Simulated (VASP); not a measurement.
## Ge2Sb2Te5: phonons from a supercell

Wanted: whether Ge2Sb2Te5 is dynamically stable, and its vibrational spectrum. The start is a computed cell from the Materials Project.

Method: PBEsol; plane waves and PAW (Te, Sb, Ge_d), in VASP 6.6.1.

Report form: the programs' logs are mostly left out.

### 1. The structure

It takes space group P-3m1 (No. 164, trigonal). Conventional cell: a = 4.294 Å, b = 4.294 Å, c = 17.101 Å, α = 90.00°, β = 90.00°, γ = 120.00°. Nearest to Te lie 3 Sb at 3.01 Å. Nearest to Te lie 3 Ge at 3.00 Å and 3 Sb at 3.20 Å. Nearest to Te lie 6 Ge at 3.04 Å. Sb has 6 Te at 3.01 to 3.20 Å nearest. Nearest to Ge lie 6 Te at 3.00 to 3.04 Å. Farther neighbours and most contacts between anions are not listed.

Structure file:

```cif
data_structure
_symmetry_space_group_name_H-M 'P-3m1'
_symmetry_Int_Tables_number 164
_cell_length_a 4.2941
_cell_length_b 4.2941
_cell_length_c 17.1013
_cell_angle_alpha 90.000
_cell_angle_beta 90.000
_cell_angle_gamma 120.000
_cell_volume 273.09
loop_
_atom_site_label
_atom_site_type_symbol
_atom_site_symmetry_multiplicity
_atom_site_Wyckoff_symbol
_atom_site_fract_x
_atom_site_fract_y
_atom_site_fract_z
_atom_site_occupancy
Te1 Te 2 d 0.66667 0.33333 0.41989 1
Te2 Te 2 d 0.33333 0.66667 0.20154 1
Te3 Te 1 a 0.00000 0.00000 0.00000 1
Sb1 Sb 2 c 0.00000 0.00000 0.32007 1
Ge1 Ge 2 d 0.66667 0.33333 0.10290 1
```

### 2. Relax the host

First cell and atoms are relaxed at a raised cutoff, so that later runs start from this functional's own cell.

INCAR

```
SYSTEM = Ge2Sb2Te5
PREC = Normal
ENCUT = 410
EDIFF = 1E-05
NELM = 120
ISMEAR = 0
SIGMA = 0.05
LREAL = Auto
ALGO = Fast
GGA = PS
NBANDS = 43
LORBIT = 11
LWAVE = .FALSE.
LCHARG = .FALSE.
KPAR = 2
NCORE = 2
IBRION = 2
NSW = 40
ISIF = 3
EDIFFG = -0.03
POTIM = 0.4
```

POSCAR

```
Ge2Sb2Te5
1.0
    4.2940644248      0.0000000000      0.0000000000
   -2.1470322124      3.7187688774      0.0000000000
    0.0000000000      0.0000000000     17.1013460000
Te Sb Ge
5 2 2
Direct
    0.6666666667      0.3333333333      0.4198920000
    0.3333333333      0.6666666667      0.5801080000
    0.3333333333      0.6666666667      0.2015420000
    0.6666666667      0.3333333333      0.7984580000
    0.0000000000      0.0000000000      0.0000000000
    0.0000000000      0.0000000000      0.3200680000
    0.0000000000      0.0000000000      0.6799320000
    0.6666666667      0.3333333333      0.1028950000
    0.3333333333      0.6666666667      0.8971050000
```

KPOINTS

```
Automatic mesh
0
Gamma
4 4 1
0 0 0
```

PAW data sets: Te, Sb and Ge_d (PBE family, release 64).

On the command line:

```bash
$ mpirun -np 4 vasp_std
```

Run time: 39 s. Hardware: 4 MPI ranks of Intel Xeon Platinum 8488C (Sapphire Rapids), shared host; peak memory 0.67 GiB; 2.5 min of CPU time.

The gap is read on the k-mesh alone, so it is an upper bound where the band edges lie off the mesh. The gap is under twice the smearing width, so the edge states are partly filled and the run can't tell a small gap from a semimetal. The PAW data sets were made with PBE, which is usual practice but a small mismatch for other functionals. The run keeps the 12 symmetry operations of its start, so it cannot find a distortion of lower symmetry.

The steps of the relaxation:

```tsv
step	energy less that of the first step (eV)	largest force (eV/Å)	pressure (GPa)	volume (Å³)
1	0.0000	0.2289	-2.51	273.09
2	-0.1039	0.2127	0.44	258.35
3	-0.1065	0.1921	-0.01	260.31
4	-0.1121	0.1225	-0.03	259.91
5	-0.1191	0.0881	0.00	258.86
6	-0.1210	0.0540	0.00	258.74
7	-0.1217	0.0424	0.05	258.66
8	-0.1216	0.0875	0.02	258.50
9	-0.1219	0.0484	0.06	258.60
10	-0.1219	0.0780	0.03	258.56
11	-0.1220	0.0727	0.01	258.59
12	-0.1222	0.0570	0.03	258.56
13	-0.1223	0.0275	0.01	258.57
```

```tsv
conventional cell, symmetrised	before	after	change
a (Å)	4.294	4.238	-1.3 %
b (Å)	4.294	4.238	-1.3 %
c (Å)	17.101	16.624	-2.8 %
volume (Å³/atom)	30.34	28.73	-5.3 %
```

The atoms that moved most (Å, as changes of fractional coordinates times the final cell):

```tsv
atom	dx	dy	dz	length
Te3	0.000	0.000	-0.040	0.040
Te4	0.000	0.000	0.040	0.040
Sb6	0.000	0.000	-0.023	0.023
Sb7	0.000	0.000	0.023	0.023
Ge8	0.000	0.000	-0.020	0.020
Ge9	0.000	0.000	0.020	0.020
Te1	0.000	0.000	0.015	0.015
Te2	0.000	0.000	-0.015	0.015
```

The relaxed structure:

```xyz
9
Lattice="4.2379 0.0000 0.0000 -2.1190 3.6702 0.0000 0.0000 0.0000 16.6239" Properties=species:S:1:pos:R:3 pbc="T T T"
Te    2.1190    1.2234    6.9957
Te    0.0000    2.4468    9.6282
Te    0.0000    2.4468    3.3109
Te    2.1190    1.2234   13.3131
Te    0.0000    0.0000    0.0000
Sb    0.0000    0.0000    5.2977
Sb    0.0000    0.0000   11.3262
Ge    2.1190    1.2234    1.6903
Ge    0.0000    2.4468   14.9337
```

A gap read on the k-mesh alone can miss the band edges.

This step gave:

```yaml
electronic_cycles: 81
electrons: 68
free_energy_toten: -37.75 eV
energy_at_zero_smearing: -37.75 eV
fermi_energy: 6.834 eV
pressure: 0.01394 GPa
metallic: no
gap_on_the_k_mesh: 0.07640 eV
least_direct_gap_on_the_k_mesh: 0.07640 eV
```

The run ended after 13 ionic steps, 0.122 eV below its first step, once forces and stress met EDIFFG = -0.03.

### 3. Relax the host again, on a new basis

The volume changed by more than 5 %, so the plane waves of the start no longer fit; a second relaxation removes that error.

Changes to INCAR since step 2:

```diff
@@ -17,3 +17,3 @@
 IBRION = 2
-NSW = 40
+NSW = 30
 ISIF = 3
```

POSCAR

```
Ge2Sb2Te5
1.0
    4.2379493267      0.0000000000      0.0000000000
   -2.1189746634      3.6701717769      0.0000000000
    0.0000000000      0.0000000000     16.6239287468
Te Sb Ge
5 2 2
Direct
    0.6666666667      0.3333333333      0.4208204857
    0.3333333333      0.6666666667      0.5791795143
    0.3333333333      0.6666666667      0.1991625942
    0.6666666667      0.3333333333      0.8008374058
    0.0000000000      0.0000000000      0.0000000000
    0.0000000000      0.0000000000      0.3186779545
    0.0000000000      0.0000000000      0.6813220455
    0.6666666667      0.3333333333      0.1016762970
    0.3333333333      0.6666666667      0.8983237030
```

KPOINTS is that of step 2.

On the command line:

```bash
$ mpirun -np 4 vasp_std
```

The job ended after 5.4 s (4 MPI ranks; peak memory 0.71 GiB; 19 s of CPU time).

Little changed from the start: no atom moved by 0.005 Å and no cell edge by 0.1 %.

This step gave:

```
electronic cycles              : 13
free energy (TOTEN)            : -37.74 eV
energy at zero smearing        : -37.74 eV
pressure                       : -0.003879 GPa
gap on the k-mesh              : 0.07630 eV
least direct gap on the k-mesh : 0.07630 eV
```

The start already met the threshold, so nothing moved.

### 4. Tight relaxation

Force constants are second derivatives, so residual forces and stress must first be far smaller than in an ordinary relaxation. Mesh or cutoff differ from the step before, as the input shows, which can move the cell too.

INCAR

```
SYSTEM = Ge2Sb2Te5
PREC = Accurate
ENCUT = 380
EDIFF = 1E-08
NELM = 120
ISMEAR = 1
SIGMA = 0.2
LREAL = .FALSE.
ALGO = Fast
GGA = PS
NBANDS = 43
LORBIT = 11
LWAVE = .FALSE.
LCHARG = .FALSE.
KPAR = 4
IBRION = 1
NSW = 30
ISIF = 3
EDIFFG = -0.002
POTIM = 0.4
```

POSCAR is that of step 3.

KPOINTS

```
Automatic mesh
0
Gamma
9 9 2
0 0 0
```

On the command line:

```bash
$ mpirun -np 4 vasp_std
```

Wall time 11 min (4 MPI ranks); peak memory 1.5 GiB.

Step by step (22 of 27):

```tsv
step	energy less that of the first step (eV)	largest force (eV/Å)	pressure (GPa)	volume (Å³)
1	0.0000	0.1147	0.38	258.57
2	-0.0062	0.0743	-0.13	260.59
3	-0.0080	0.0524	0.04	259.79
5	-0.0093	0.0210	0.01	259.90
6	-0.0093	0.0178	0.01	259.92
7	-0.0095	0.0137	0.00	260.00
8	-0.0095	0.0135	0.00	260.00
10	-0.0096	0.0110	0.01	260.02
11	-0.0095	0.0127	0.00	260.01
12	-0.0095	0.0134	0.00	260.01
13	-0.0095	0.0129	0.00	260.01
15	-0.0096	0.0123	0.00	260.05
16	-0.0096	0.0113	0.00	260.05
17	-0.0096	0.0116	0.00	260.05
18	-0.0098	0.0093	0.01	260.09
20	-0.0097	0.0111	0.00	260.08
21	-0.0098	0.0107	0.00	260.14
22	-0.0097	0.0101	0.00	260.10
23	-0.0098	0.0096	0.00	260.11
25	-0.0098	0.0086	0.00	260.15
26	-0.0099	0.0074	0.00	260.17
27	-0.0101	0.0018	0.00	260.37
```

```tsv
conventional cell, symmetrised	before	after	change
a (Å)	4.238	4.226	-0.3 %
b (Å)	4.238	4.226	-0.3 %
c (Å)	16.624	16.837	+1.3 %
volume (Å³/atom)	28.73	28.93	+0.7 %
```

The atoms that moved most (Å, as changes of fractional coordinates times the final cell):

```tsv
atom	dx	dy	dz	length
Sb7	0.000	0.000	0.024	0.024
Sb6	0.000	0.000	-0.024	0.024
Ge8	0.000	0.000	-0.022	0.022
Ge9	0.000	0.000	0.022	0.022
Te1	0.000	0.000	-0.019	0.019
Te2	0.000	0.000	0.019	0.019
Te4	0.000	0.000	0.007	0.007
Te3	0.000	0.000	-0.007	0.007
```

The relaxed structure:

```
Te Sb Ge
1.0
     4.22578    0.00000    0.00000
    -2.11289    3.65964    0.00000
     0.00000    0.00000   16.83657
Te Sb Ge
5 2 2
Direct
  0.66667 0.33333 0.41969
  0.33333 0.66667 0.58031
  0.33333 0.66667 0.19876
  0.66667 0.33333 0.80124
  0.00000 0.00000 0.00000
  0.00000 0.00000 0.31724
  0.00000 0.00000 0.68276
  0.66667 0.33333 0.10039
  0.33333 0.66667 0.89961
```

This step gave:

| Property | Result |
| --- | --- |
| electronic cycles | 231 |
| free energy (TOTEN) | -37.60 eV |
| energy at zero smearing | -37.60 eV |
| Fermi energy | 6.877 eV |
| pressure | 0.003061 GPa |

The run ended after 27 ionic steps, 0.010 eV below its first step, once forces and stress met EDIFFG = -0.002.

A spacing of under 0.3 eV between levels on this mesh is not given as a gap, since the run was smeared as a metal.

### 5. Force constants in the supercell

System of this step: Ge2Sb2Te5. Symmetry: P-3m1, No. 164, trigonal system. The conventional cell has a = 4.226 Å, b = 4.226 Å, c = 16.837 Å, α = 90.00°, β = 90.00°, γ = 120.00°. Nearest to Te lie 3 Sb at 2.99 Å. Nearest to Te lie 3 Ge at 2.95 Å and 3 Sb at 3.15 Å. Nearest to Te lie 6 Ge at 2.97 Å. Sb has 6 Te at 2.99 to 3.15 Å nearest. Ge has 6 Te at 2.95 to 2.97 Å nearest. Farther neighbours and most contacts between anions are not listed.

Each independent atom is moved by 0.015 Å both ways; the forces give the force constants out to half the supercell.

INCAR

```
SYSTEM = Ge2Sb2Te5
PREC = Accurate
ENCUT = 380
EDIFF = 1E-07
NELM = 120
ISMEAR = 1
SIGMA = 0.2
LREAL = Auto
ALGO = Fast
GGA = PS
NBANDS = 164
LWAVE = .FALSE.
LCHARG = .FALSE.
KPAR = 4
IBRION = 6
NSW = 1
NFREE = 2
POTIM = 0.015
ISIF = 0
ADDGRID = .TRUE.
```

POSCAR

```
Ge2Sb2Te5
1.0
    8.4515692434      0.0000000000      0.0000000000
   -4.2257846218      7.3192736666      0.0000000000
    0.0000000000      0.0000000000     16.8365656948
Te Sb Ge
20 8 8
Direct
    0.3333333334      0.1666666666      0.4196872171
    0.3333333334      0.6666666666      0.4196872171
    0.8333333333      0.1666666666      0.4196872171
    0.8333333333      0.6666666666      0.4196872171
    0.1666666666      0.3333333334      0.5803127829
    0.1666666666      0.8333333333      0.5803127829
    0.6666666666      0.3333333334      0.5803127829
    0.6666666666      0.8333333333      0.5803127829
    0.1666666666      0.3333333334      0.1987635270
    0.1666666666      0.8333333333      0.1987635270
    0.6666666666      0.3333333334      0.1987635270
    0.6666666666      0.8333333333      0.1987635270
    0.3333333334      0.1666666666      0.8012364730
    0.3333333334      0.6666666666      0.8012364730
    0.8333333333      0.1666666666      0.8012364730
    0.8333333333      0.6666666666      0.8012364730
    0.0000000000      0.0000000000      0.0000000000
    0.0000000000      0.5000000000      0.0000000000
    0.5000000000      0.0000000000      0.0000000000
    0.5000000000      0.5000000000      0.0000000000
    0.0000000000      0.0000000000      0.3172387403
    0.0000000000      0.5000000000      0.3172387403
    0.5000000000      0.0000000000      0.3172387403
    0.5000000000      0.5000000000      0.3172387403
    0.0000000000      0.0000000000      0.6827612597
    0.0000000000      0.5000000000      0.6827612597
    0.5000000000      0.0000000000      0.6827612597
    0.5000000000      0.5000000000      0.6827612597
    0.3333333334      0.1666666666      0.1003915993
    0.3333333334      0.6666666666      0.1003915993
    0.8333333333      0.1666666666      0.1003915993
    0.8333333333      0.6666666666      0.1003915993
    0.1666666666      0.3333333334      0.8996084007
    0.1666666666      0.8333333333      0.8996084007
    0.6666666666      0.3333333334      0.8996084007
    0.6666666666      0.8333333333      0.8996084007
```

KPOINTS

```
Automatic mesh
0
Gamma
4 4 2
0 0 0
```

On the command line:

```bash
$ mpirun -np 4 vasp_std
```

The job ended after 2.3 h (4 MPI ranks; peak memory 11 GiB).

The last energy, forces, stress and levels in OUTCAR belong to the last displaced cell, not to the cell of POSCAR.

This step gave:

```
electrons          : 272
lowest frequency   : -28.00 cm⁻¹
highest frequency  : 176.8 cm⁻¹
dynamically stable : no
```

No long-range dipole term. Phonon branches along the path, in cm⁻¹:

```tsv
point	branch 1	branch 2	branch 3	branch 4	branch 24	branch 25	branch 26	branch 27
Γ	0	0	0	22	121	162	170	171
0.47 of the way	39	43	45	48	128	133	149	152
M	39	42	47	48	116	134	153	160
0.53 of the way	47	49	62	62	118	128	143	147
K	49	54	63	63	118	119	130	130
0.47 of the way	45	45	56	59	124	125	140	142
Γ	0	0	0	22	121	162	170	171
0.47 of the way	-20	-20	-18	28	124	159	167	175
A	-28	-28	-26	33	127	154	168	177
0.53 of the way	34	43	46	51	129	131	145	149
L	36	42	51	52	115	136	152	160
0.47 of the way	45	50	59	60	118	131	144	150
H	51	52	63	63	118	119	130	130
0.47 of the way	40	46	55	56	123	123	140	141
A	-28	-28	-26	33	127	154	168	177
jump to L	36	42	51	52	115	136	152	160
0.53 of the way	37	42	49	50	116	135	152	160
M	39	42	47	48	116	134	153	160
jump to K	49	54	63	63	118	119	130	130
0.47 of the way	50	53	63	63	118	119	130	130
H	51	52	63	63	118	119	130	130
```

The phonon density of states has structure finer than the step of the table below, so its rows give means over 10 cm⁻¹, whole bins alone (the curve runs from -53.1 to 202 cm⁻¹). Peaks (cm⁻¹: height): 49.7: 0.217, 67.0: 0.330, 100.4: 0.467.

Phonon density of states against frequency; means over each step:

frequency (cm⁻¹), phonon density of states (states/cm⁻¹/cell) and a bar:
```
      -40      0.000 
      -30      0.001 
      -20      0.003 
      -10      0.003 
        0      0.001 
       10      0.004 
       20      0.010 #
       30      0.026 ##
       40      0.110 ########
       50      0.189 #############
       60      0.195 #############
       70      0.283 ####################
       80      0.261 ##################
       90      0.329 #######################
      100      0.434 ##############################
      110      0.311 ######################
      120      0.218 ###############
      130      0.109 ########
      140      0.086 ######
      150      0.085 ######
      160      0.032 ##
      170      0.009 #
      180      0.001 
      190      0.000
```

A spacing of under 0.3 eV between levels on this mesh is not given as a gap, since the run was smeared as a metal.

### 6. Summary of results

| Item | Value |
| --- | --- |
| highest frequency | 177 cm⁻¹ |
| lowest frequency | -28.0 cm⁻¹ |

The spectrum reaches 177 cm⁻¹, and its lowest point lies at -28 cm⁻¹. Imaginary modes (printed as negative) make the structure unstable in the harmonic picture at these settings. Where their wave vectors fit the supercell they are computed directly; elsewhere they may come from the interpolation. Frequencies between the wave vectors that fit the supercell are interpolated.

[Lines on the potential files, build, host, timing and source positions are cut from VASP's logs without a mark.]

[Logs are printed without paths, hosts, clocks, repeated set-up lines and the standing remarks that a program may print on its own settings, such as how far it seeks lower states.]

[Hosts, paths, dates, database ids (printed as entryN), source tags and the programs' standing remarks are cut or masked in the printed files.]

[Runs that stopped without an error message from VASP are left out.]
